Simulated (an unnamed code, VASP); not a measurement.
# ZrO2 in two plane-wave programs, part 2 of 2

One calculation is typed for both programs; each brings its own data sets and cutoff. How far apart do they land?  The structure shown is frame 200 of VASP's trajectory.

VASP 6.6.1 and the unnamed code.

So far: Starting point; VASP: dynamics, PBE.

## 3. The unnamed code: single point, PBE

Level of this step: the unnamed code beside VASP: Kohn-Sham DFT, plane waves, PBE (unnamed code).

The unnamed code runs on its default PAW (the set named soft_2) files.

The same cell, functional, mesh and smearing now go to the unnamed code, which takes its cutoff from its data sets.

Input file input.yaml:

```yaml
crystal:
  lattice:
    - [-3.622141, 3.622141, 5.282224]
    - [3.622141, -3.622141, 5.282224]
    - [3.622141, 3.622141, -5.282224]
  atoms:
    - { symbol: Zr, position: [0.4975509357, 0.5091141245, 0.5229731532] }
    - { symbol: Zr, position: [0.9784194095, 0.9703694744, 0.4695791798] }
    - { symbol: Zr, position: [0.0122597116, 0.4888485578, 0.9954756041] }
    - { symbol: Zr, position: [0.4914005105, 0.021947223, 0.0075422243] }
    - { symbol: Zr, position: [0.00780509, 0.9950843014, 0.9911015308] }
    - { symbol: Zr, position: [0.5029025979, 0.5029743786, 0.9944662563] }
    - { symbol: Zr, position: [0.4807342095, 0.0004098198, 0.4850750799] }
    - { symbol: Zr, position: [0.0131191089, 0.4946697139, 0.5029820236] }
    - { symbol: O, position: [0.4143356208, 0.6465245155, 0.2488964634] }
    - { symbol: O, position: [0.9205833668, 0.1429334906, 0.2444207721] }
    - { symbol: O, position: [0.9163076699, 0.6610444154, 0.7706943214] }
    - { symbol: O, position: [0.402734492, 0.1575168155, 0.7456901871] }
    - { symbol: O, position: [0.1650241674, 0.427962391, 0.2744478142] }
    - { symbol: O, position: [0.6577643763, 0.9440618106, 0.2731865836] }
    - { symbol: O, position: [0.6612292624, 0.4545915307, 0.7902848067] }
    - { symbol: O, position: [0.1665340353, 0.9020229726, 0.7501221971] }
    - { symbol: O, position: [0.580291513, 0.3460328067, 0.2504468862] }
    - { symbol: O, position: [0.1077287844, 0.8249950366, 0.2635191452] }
    - { symbol: O, position: [0.0980955971, 0.3391483336, 0.7413468995] }
    - { symbol: O, position: [0.6031615242, 0.8572372214, 0.7695352003] }
    - { symbol: O, position: [0.3567193928, 0.1182405263, 0.2660696864] }
    - { symbol: O, position: [0.8470601839, 0.5920865716, 0.2649915133] }
    - { symbol: O, position: [0.8398327485, 0.0966824225, 0.7683330757] }
    - { symbol: O, position: [0.3527277359, 0.5834626797, 0.7536469453] }
hamiltonian:
  xc: pbe
  pseudopotentials: { kind: paw }
kpoints:
  mp_grid: { grid: [1, 1, 1] }
scf:
  occupations: { method: fermi_dirac, width: 0.0431 }
  n_extra_bands: 10
output:
  forces: true
  stress: true
  eigenvalues: true
```

Run with:

```bash
$ dft run input.yaml --threads 8 --pin off --max-ram 18432MiB --backend cpu --events-out ev --progress --plain --runs-dir out
```

Numbers of over 12 decimals in the logs are rounded to 6 here.

What it wrote:

```text
scf.n_extra_bands = 10 over 96 filled bands (N_el = 192.0): the run solves 106 bands
Engine: dft, aarch64-unknown-linux-gnu
Pseudopotentials: kind: paw
Pseudopotential: Zr, paw, valence charge 12, recommended cutoff 420 eV (normal), Zr.paw
Pseudopotential: O, paw, valence charge 6, recommended cutoff 420 eV (normal), O.paw
Functional definition: PBE
  parameter kappa = 0.804
  parameter beta = 0.066725
  exchange = pbe_x(kappa = kappa, mu = beta*pi^2/3)
  correlation = pbe_c(beta = beta)
Crystal: 24 atoms, lattice volume = 277.209 Å³
Basis set: ecut = 420 eV, 5393 PW (Γ), exchange–correlation on 100×100×100 points (8 copies of the dense FFT grid, shifted against one another)
Bands: 106, of which v1, the nominal top of the filled ones, is band 96 counted from 1 (95 counted from 0)
Symmetry: 1 space group operations
Space group: P1 (ITA 1), of the structure as read, at distance tolerance 6.5e-5 Å
k-points: 1
Non-local potential: Zr, projectors of the file, l = 0: 3, l = 1: 2, l = 2: 2, l = 3: 2
Non-local potential: O, projectors of the file, l = 0: 2, l = 1: 2, l = 2: 1
PAW form: soft (Blöchl's): semilocal exchange-correlation on the pseudo side does not see the compensation charge
PAW one-centre angular grid: Zr, 590 points (default); XC on 64 Gauss nodes
PAW one-centre angular grid: O, 110 points (default); XC on 64 Gauss nodes
Initial density: superposition of atomic densities (neutral atoms: chi_scale 0, normalization atom), corrected by the library's trained network
Initial wavefunctions: pseudopotential atomic-orbital guess
Functional: x = pbe(κ = 0.804, μ = 0.219515), c = pbe(β = 0.066725)
SCF iter   1: F=—  HF=-42587.585016 eV  |F-HF|=—  |Δ(HF+E_count)|=         —  Δρ=7.66e-3  dr2=1.36e-1  ethr=1.77e-3  ⟨swp⟩=5.0  Hψ=416  notcnv=0
preconditioner: auto → Resta (q_TF=auto, 2.566 Å⁻¹)  ε∞=4.5  [insulator: Δε(μ)=3.916 eV  Ē_g=15.748 eV  σ=0.043 eV  W_gap=1.00  n_scr=64 (ndim 8)  ℏωp=29.6 eV  f_vac=0.016  D(μ)=0.00/eV (n_scr^D=0)  ε∞_Penn≈4.5]
SCF iter   2: F=—  HF=-42587.553391 eV  |F-HF|=—  |Δ(HF+E_count)|=   3.16e-2  Δρ=3.28e-3  dr2=1.22e-2  ethr=7.11e-5  ⟨swp⟩=2.0  Hψ=187  notcnv=0  defer=4
SCF iter   3: F=—  HF=-42587.552619 eV  |F-HF|=—  |Δ(HF+E_count)|=   7.71e-4  Δρ=1.54e-3  dr2=3.41e-3  ethr=6.37e-6  ⟨swp⟩=2.0  Hψ=151  notcnv=0  defer=4
SCF iter   4: F=—  HF=-42587.553091 eV  |F-HF|=—  |Δ(HF+E_count)|=   4.72e-4  Δρ=7.34e-4  dr2=8.90e-4  ethr=1.78e-6  ⟨swp⟩=3.0  Hψ=166  notcnv=0  defer=4
SCF iter   5: F=—  HF=-42587.553148 eV  |F-HF|=—  |Δ(HF+E_count)|=   5.64e-5  Δρ=1.98e-4  dr2=8.80e-5  ethr=4.64e-7  ⟨swp⟩=2.0  Hψ=150  notcnv=0  defer=4
SCF iter   6: F=—  HF=-42587.553158 eV  |F-HF|=—  |Δ(HF+E_count)|=   1.00e-5  Δρ=3.42e-5  dr2=3.68e-6  ethr=4.59e-8  ⟨swp⟩=2.0  Hψ=150  notcnv=0  defer=4
SCF iter   7: F=—  HF=-42587.553161 eV  |F-HF|=—  |Δ(HF+E_count)|=   3.39e-6  Δρ=1.40e-5  dr2=4.76e-7  ethr=1.92e-9  ⟨swp⟩=2.0  Hψ=169  notcnv=0  defer=4
SCF iter   8: F=-42587.553161 eV  HF=-42587.553161 eV  |F-HF|=2.36e-8  |Δ(HF+E_count)|=   7.01e-8  Δρ=6.08e-6  dr2=9.30e-8  ethr=5.21e-11  ⟨swp⟩=9.0  Hψ=416  notcnv=0
SCF 1 converged in 8 iterations: F = -42587.553161 eV  dr2 = 9.30e-8
  greatest PAW one-centre occupation: 0.995 electrons in one spin orbital (limit 2), on the Zr atom at site 4 (counted from 0), in its partial waves of l = 0
SCF converged after 8 iterations
Free energy (F): -42587.553161 eV
Harris-Foulkes:  -42587.553161 eV  (|F-HF|=2.36e-8)
Internal energy: -42587.553161 eV  (E = F + TS)
E sigma→0 (E₀):  -42587.553161 eV
Fermi energy:    12.864542 eV
--- Per-component energies (eV) ---
  E_band       = -649.481226
  E_kinetic    = 5508.515404
  E_local      = -9709.055631  (includes V_loc(G=0)·N_el)
  E_nonlocal   = 1372.809437
  E_hartree    = 3220.879027
  E_xc         = -2495.052326
  E_vxc        = -3061.421723  (∫ρ·V_xc dr)
  E_paw        = -26152.906250  (= ΣΔE_a)
  E_vpaw       = -1202.125044  (= ΣTr[D̂ρ^β])
  E_aug_tail   = 0.039886  (compensation charges beyond the density's cutoff)
  E_ewald      = -14332.782708
  E_smearing   = -0.000000  (= −TS)
  E_closure    = -0.000000  (closes the sum)
  Σ components = -42587.553161   (vs F -42587.553161, Δ=0.00e0)
--- Forces (eV/Å), atoms counted from 1 ---
  atom   1  Zr     0.16447311    -0.57868061     2.43138075
  atom   2  Zr     0.60191538     0.64573924     1.36988806
  atom   3  Zr    -0.67872796    -0.44067532    -0.12974610
  atom   4  Zr    -1.09911116     0.87757272     1.34463067
  atom   5  Zr     0.50297034    -0.73223790    -1.19979203
  atom   6  Zr    -0.54751867     1.46488416    -1.78345476
  atom   7  Zr    -0.99547954     1.47266074    -1.08003344
  atom   8  Zr    -0.27587326     0.09798363    -0.91993328
  atom   9  O      1.54453008    -0.68027026     0.79765307
  atom  10  O      1.21135683     0.62775654     0.15184094
  atom  11  O     -1.11708824     0.06293325     0.64295059
  atom  12  O      0.18329371     0.24272039     0.47457565
  atom  13  O      0.00139690    -0.51629965    -0.41119036
  atom  14  O     -0.55703351     0.42845531    -0.89273543
  atom  15  O     -1.10314302     2.18533449    -0.30626835
  atom  16  O      0.27271376    -1.21936926    -0.96858988
  atom  17  O      0.15109910     0.60405472     0.76152358
  atom  18  O      0.53674257     0.12421292     0.86027443
  atom  19  O      0.28763225    -0.20619788    -1.02315985
  atom  20  O     -0.44430690    -0.29071733    -0.82883235
  atom  21  O     -0.17077348    -0.25346089    -1.22303431
  atom  22  O      0.77626129    -0.84792337     0.11372373
  atom  23  O      0.12969521    -1.04090284     1.39557553
  atom  24  O      0.62502001    -2.02745090     0.42278584
  max |Σ_I F_I| component: 1.22e-4 eV/Å
--- Stress (GPa, compression-positive) ---
        3.883085      -0.150669      -0.349558
       -0.150669      11.640447      -0.731201
       -0.349558      -0.731201       6.881541
  P = ⅓ Tr σ = 7.4684 GPa (74.684 kbar)
--- Band table (eV) ---
  k-point 0: bands = [... 92 lower, 10.4004, 10.5419, 10.7198, 10.9783, 14.7514, 14.9322, 15.1106, 15.2474, ... 6 higher]
```

Elapsed: 1.3 s, on 8 threads of Arm Neoverse V1, shared host; peak memory 0.43 GiB.

Reading the cycles: dr2 is the Hartree energy of the density residual (eV), the measure of convergence; HF is the Harris–Foulkes estimate of the energy, which meets the free energy F at convergence.

The run ends at a pressure of 7.47 GPa, with forces up to 2.5 eV/Å.

## 4. Side by side

Known differences besides the PAW data sets themselves: the cutoff is 420 eV in the unnamed code and 340 eV in VASP (PREC = Normal, projectors in real space); VASP leaves aspherical gradient terms in its spheres out (LASPH is not set), the unnamed code keeps them. Total energies have different zeros and are not compared.

Forces on 10 of the 24 atoms, picked by the larger force of the two programs (eV/Å; atoms numbered as in POSCAR):

```tsv
atom	unnamed code x, y, z	VASP x, y, z
Zr1	0.164, -0.579, 2.431	0.153, -0.614, 2.488
Zr2	0.602, 0.646, 1.370	0.621, 0.702, 1.384
Zr4	-1.099, 0.878, 1.345	-1.173, 0.945, 1.350
Zr6	-0.548, 1.465, -1.783	-0.556, 1.554, -1.813
Zr7	-0.995, 1.473, -1.080	-0.962, 1.507, -1.054
O9	1.545, -0.680, 0.798	1.527, -0.675, 0.805
O15	-1.103, 2.185, -0.306	-1.088, 2.227, -0.264
O16	0.273, -1.219, -0.969	0.274, -1.276, -0.932
O23	0.130, -1.041, 1.396	0.116, -1.076, 1.312
O24	0.625, -2.027, 0.423	0.613, -2.091, 0.380
```

The forces differ by 33 meV/Å r.m.s., which is 3.7 % of the r.m.s. force of 0.91 eV/Å (both taken over all components).

## 5. What moves the difference

The difference is large enough to ask for its cause, so further runs change the set-up of one program at a time, as the table lists.

```tsv
run	r.m.s. force difference (% of the r.m.s. force)
as above	3.7
The unnamed code's larger PAW set (cutoff 900 eV)	3.7
norm-conserving potentials (cutoff 1240 eV)	3.6
```

## 6. Outcome

```json
{"r.m.s. force difference (single point, PBE)": "3.7 % of the r.m.s. force"}
```

The r.m.s. force difference is 3.7 % of the r.m.s. force (single point, PBE), beyond the 3 % picked in this series as the mark of a large difference. For single point, PBE: no further run halves the r.m.s. force difference; only the unnamed code's side was varied, and the unnamed code's runs with other potentials lie closer to each other than to VASP, which for this quantity points to VASP's side; this was not tested here. How closely two codes agree says nothing of how well the functional describes the real material.

[Lines on the potential files, build, host, timing and source positions are cut from VASP's logs without a mark.]

[Logs are printed without paths, hosts, clocks, repeated set-up lines and the standing remarks that a program may print on its own settings, such as how far it seeks lower states.]

[Hosts, paths, dates, database ids (printed as entryN), source tags and the programs' standing remarks are cut or masked in the printed files.]
